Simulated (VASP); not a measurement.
# LaC2 (I4/mmm) in VASP: single point with r2SCAN

Aim: the single point of LaC2 with r2SCAN.

Program: VASP 6.6.1. These are calculated values, not measurements. Logs are shortened: lines on timing, memory, paths and dates and some standing lists are left out, and cuts for length are marked.

## 1. The cell of the first run

Symmetry: I4/mmm, No. 139, tetragonal system. The conventional cell has a = 3.954 Å, b = 3.954 Å, c = 6.575 Å, α = 90.00°, β = 90.00°, γ = 90.00°. Within 3.5 Å of La (site symmetry 4/mmm) lie 10 C at 2.64 to 2.87 Å. Within 1.7 Å of C (site symmetry 4mm) lie 1 C at 1.29 Å.

## 2. Single point, r2SCAN

Contents of POSCAR:

```
LaC2
1.0
   -1.9772479273      1.9772479273      3.2873323498
    1.9772479273     -1.9772479273      3.2873323498
    1.9772479273      1.9772479273     -3.2873323498
La C
1 2
Direct
    0.0000000000      0.0000000000      0.0000000000
    0.4021260651      0.4021260651      0.0000000000
    0.5978739349      0.5978739349      0.0000000000
```

Contents of INCAR.step1:

```
ALGO = Normal ; EDIFF = 1E-4
ENCUT = 520 ; GGA = PE
ISMEAR = -1 ; LASPH = T
LCHARG = F ; LREAL = F
LWAVE = T ; NBANDS = 16
NELM = 100 ; PREC = Accurate
SIGMA = 0.05
```

Contents of INCAR.step2:

```
ALGO = Normal ; EDIFF = 1E-7
ENCUT = 520 ; ISIF = 2
ISMEAR = -1 ; ISTART = 1
LASPH = T ; LCHARG = F
LMIXTAU = T ; LREAL = F
LWAVE = F ; METAGGA = R2SCAN
NBANDS = 16 ; NELM = 100
PREC = Accurate ; SIGMA = 0.05
```

Contents of KPOINTS:

```
k-points
0
Gamma
  14 14 14
```

Potentials or basis: VASP PAW PBE potentials, release 64 (La, C).

Started as:

```sh
$ cat potpaw_PBE.64/La/POTCAR potpaw_PBE.64/C/POTCAR > POTCAR
$ cp INCAR.step1 INCAR
$ mpirun -np 1 vasp_std > vasp.out
$ cp INCAR.step2 INCAR
$ mpirun -np 1 vasp_std > vasp.out
```

OUTCAR:

```text
EDIFF = 1E-7
   ENCUT = 520
   ISIF = 2
   ISMEAR = -1
   ISTART = 1
   LASPH = T
   LREAL = F
   METAGGA = R2SCAN
   NELM = 100
   PREC = Accurate

 ion  position               nearest neighbor table
   1  0.000  0.000  0.000-   2 2.64   3 2.64   3 2.87   2 2.87   3 2.87   3 2.87   3 2.87   2 2.87
                             2 2.87   2 2.87
   2  0.402  0.402  0.000-   3 1.29   1 2.64   1 2.87   1 2.87   1 2.87   1 2.87
   3  0.598  0.598  0.000-   2 1.29   1 2.64   1 2.87   1 2.87   1 2.87   1 2.87

  LATTYP: Found a body centered tetragonal cell.
 ALAT       =     3.9544958546
 C/A-ratio  =     1.6625797425

  Lattice vectors:

 A1 = (  -1.9772479273,   1.9772479273,   3.2873323498)
 A2 = (   1.9772479273,  -1.9772479273,   3.2873323498)
 A3 = (   1.9772479273,   1.9772479273,  -3.2873323498)

Analysis of symmetry for initial positions (statically):
=====================================================================
 Subroutine PRICEL returns:
 Original cell was already a primitive cell.

 Routine SETGRP: Setting up the symmetry group for a
 body centered tetragonal supercell.

 Subroutine GETGRP returns: Found 16 space group operations
 (whereof 16 operations were pure point group operations)
 out of a pool of 16 trial point group operations.

The static configuration has the point symmetry D_4h.

Analysis of symmetry for dynamics (positions and initial velocities):
=====================================================================
 Subroutine PRICEL returns:
 Original cell was already a primitive cell.

 Routine SETGRP: Setting up the symmetry group for a
 body centered tetragonal supercell.

 Subroutine GETGRP returns: Found 16 space group operations
 (whereof 16 operations were pure point group operations)
 out of a pool of 16 trial point group operations.

The dynamic configuration has the point symmetry D_4h.

 Subroutine INISYM returns: Found 16 space group operations
 (whereof 16 operations are pure point group operations),
 and found     1 'primitive' translations

----------------------------------------------------------------------------------------

                                     Primitive cell

  volume of cell :      51.4074

  direct lattice vectors                    reciprocal lattice vectors
    -1.977247927  1.977247927  3.287332350     0.000000000  0.252876735  0.152099011
[... 87 lines left out ...]
   NELM   =    100;   NELMIN=  2; NELMDL=  0     # of ELM steps
   EDIFF  = 0.1E-06   stopping-criterion for ELM
   LREAL  =      F    real-space projection
   EDIFFG = 0.1E-05   stopping-criterion for IOM
   NSW    =      0    number of steps for IOM
   IBRION =     -1    ionic relax: 0-MD 1-quasi-New 2-CG
   NFREE  =      0    steps in history (QN), initial steepest desc. (CG)
   ISIF   =      2    stress and relaxation
   ISYM   =      2    0-nonsym 1-usesym 2-fastsym
   POTIM  = 0.5000    time-step for ionic-motion
   TEBEG  =    0.0;   TEEND  =   0.0 temperature during run
   PSTRESS=    0.0 pullay stress
   NELECT =      19.0000    total number of electrons
   NUPDOWN=      -1.0000    fix difference up-down
   EMIN   =  10.00;   EMAX   =-10.00  energy-range for DOS
   EFERMI =   0.00;   METHOD = LEGACY
   ISMEAR =    -1;   SIGMA  =   0.05  broadening in eV -4-tet -1-fermi 0-gaus
   EFERMI_NEDOS =   21; number of points for ismear=-14 and -15
   IALGO  =     38    algorithm
   IMIX   =      4    mixing-type and parameters
     AMIX     =   0.40;   BMIX     =  1.00
     AMIX_MAG =   1.60;   BMIX_MAG =  1.00
  volume/ion in A,a.u.               =      17.14       115.64
  Fermi-wavevector in a.u.,A,eV,Ry     =   1.174854  2.220153 18.779891  1.380283
  Thomas-Fermi vector in A             =   2.311245
   LORBIT       =      0    0 simple, 1 ext, 2 COOP (PROOUT), +10 PAW based schemes
   METAGGA = R2SCAN    functional components
   LHFCALC =     F    Hartree Fock is set to
   AEXX    =    0.0000 exact exchange contribution
   IVDW    =     0    specifies the selected vdW correction
   LEPSILON=     F    determine dielectric tensor
   LRPA    =     F    only Hartree local field effects (RPA)
 non-spin polarized calculation
  energy-cutoff  :      520.00
  volume of cell :       51.41
 maximum number of plane-waves:      1428
   NGX = 15   NGY = 15   NGZ = 15

 number of electron      19.0000000 magnetization

 Free energy of the ion-electron system (eV)
  ---------------------------------------------------
  ext. energy  EPLUGINS =         0.00000000
  ---------------------------------------------------
  free energy    TOTEN  =       -50.63516610 eV

  energy without entropy =      -50.62693271  energy(sigma->0) =      -50.63104940

 E-fermi :   7.4685     XC(G=0): -10.7376

 val. band max:        7.4630394645   @ k =  -0.0714  -0.0714   0.0714
 cond. band min:       7.4697148206   @ k =  -0.2143  -0.2143   0.2143
 fundamental gap:      0.0066753560
 Fermi energy:         7.4685387216

 k-point     1 :       0.0000    0.0000    0.0000
  band No.  band energies     occupation
      1     -26.4152      2.00000
      2      -9.5258      2.00000
      3      -9.5258      2.00000
      4      -9.3648      2.00000
      5      -8.4536      2.00000
      6       1.8261      2.00000
[... 433 lines left out ...]
      3      -9.6762      2.00000
      4      -9.5065      2.00000
      5      -7.4098      2.00000
      6       0.3958      2.00000
[... 8 lines left out ...]
     15      10.2306      0.00000
     16      10.2883      0.00000

 [... further k-points ...]

------------------------ aborting loop because EDIFF is reached ----------------------------------------

  FORCE on cell =-STRESS in cart. coord.  units (eV):
  Direction    XX          YY          ZZ          XY          YZ          ZX
  --------------------------------------------------------------------------------------
  -------------------------------------------------------------------------------------
  Total       -0.0660184     -0.0660184      0.0996913      0.0000000      0.0000000      0.0000000
  in kB       -2.0575460     -2.0575460      3.1070046      0.0000000      0.0000000      0.0000000
  external PRESSURE =      -0.3360291 kB  Pullay stress =       0.0000000 kB

 VOLUME and BASIS-vectors are now :
 -----------------------------------------------------------------------------
  energy-cutoff  :      520.00
  volume of cell :       51.41
      direct lattice vectors                 reciprocal lattice vectors
    -1.977247927  1.977247927  3.287332350     0.000000000  0.252876735  0.152099011
     1.977247927 -1.977247927  3.287332350     0.252876735  0.000000000  0.152099011
     1.977247927  1.977247927 -3.287332350     0.252876735  0.252876735  0.000000000

 POSITION                                       TOTAL-FORCE (eV/Angst)
 -----------------------------------------------------------------------------------
      0.00000      0.00000      0.00000         0.000000      0.000000     -0.000000
      0.00000      0.00000      2.64384        -0.000000     -0.000000     -0.176213
      0.00000      0.00000      3.93082         0.000000      0.000000      0.176213
 -----------------------------------------------------------------------------------
    total drift:                               -0.000000     -0.000000     -0.000000

  FREE ENERGIE OF THE ION-ELECTRON SYSTEM (eV)
  ---------------------------------------------------
  free  energy   TOTEN  =       -50.6351660980 eV

  energy  without entropy=      -50.6269327099  energy(sigma->0) =      -50.63104940
```

OSZICAR.step1:

```text
N       E                     dE             d eps       ncg     rms          rms(c)
DAV:   1     0.154406735300E+03    0.15441E+03   -0.71339E+03  8056   0.158E+03
DAV:   2    -0.535279173010E+01   -0.15976E+03   -0.14826E+03 10936   0.238E+02
DAV:   3    -0.256329482084E+02   -0.20280E+02   -0.19543E+02 12320   0.115E+02
DAV:   4    -0.265263420201E+02   -0.89339E+00   -0.89130E+00 12696   0.230E+01
DAV:   5    -0.265707096621E+02   -0.44368E-01   -0.44345E-01 11416   0.443E+00    0.837E+00
DAV:   6    -0.238871760162E+02    0.26835E+01   -0.10636E+01 12240   0.180E+01    0.380E+00
DAV:   7    -0.238460478790E+02    0.41128E-01   -0.11556E+00 11840   0.670E+00    0.210E+00
DAV:   8    -0.238456535209E+02    0.39436E-03   -0.23185E-01 14008   0.457E+00    0.508E-01
DAV:   9    -0.238400803313E+02    0.55732E-02   -0.42660E-02 13920   0.163E+00    0.157E-01
DAV:  10    -0.238401403668E+02   -0.60036E-04   -0.29840E-03 13176   0.473E-01    0.496E-02
DAV:  11    -0.238401959758E+02   -0.55609E-04   -0.15293E-04  7952   0.107E-01
   1 F= -.23840196E+02 E0= -.23835899E+02  d E =-.859452E-02
```

Wall time 12 min (1 thread of Intel Xeon Platinum 8259CL at 2.50GHz (Skylake/Cascade Lake), shared host); peak memory 0.38 GiB.

What came out:

```yaml
Free_energy: -50.6352 eV
Pressure: 0.0 GPa
Largest_force: 0.176 eV/Å
Band_gap_on_the_k_mesh: zero (an odd number of electrons rules out a gap without spin polarisation)
```

Forces in eV/Å, atoms in the order of the input:
```
La   0.000  0.000  0.000
C    0.000  0.000 -0.176
C    0.000  0.000  0.176
```

Levels at points of the mesh, in eV from the Fermi level:
```csv
k point,band 8,band 9,band 10,band 11,band 12,band 13
"(0.00, 0.00, 0.00)",-3.59,-3.59,-0.16,-0.16,0.62,2.10
"(0.50, 0.00, 0.00)",-4.95,-2.71,1.13,1.63,2.25,2.67
"(0.50, 0.50, 0.00)",-3.92,-3.50,-2.31,2.38,2.44,2.48
"(0.50, 0.50, 0.50)",-3.79,-3.15,-0.65,2.51,2.54,2.58
```

Caveat: the PAW data sets were made with another functional, which shifts forces and pressure a little; spin-orbit coupling is left out, which moves the levels of the heavy elements.
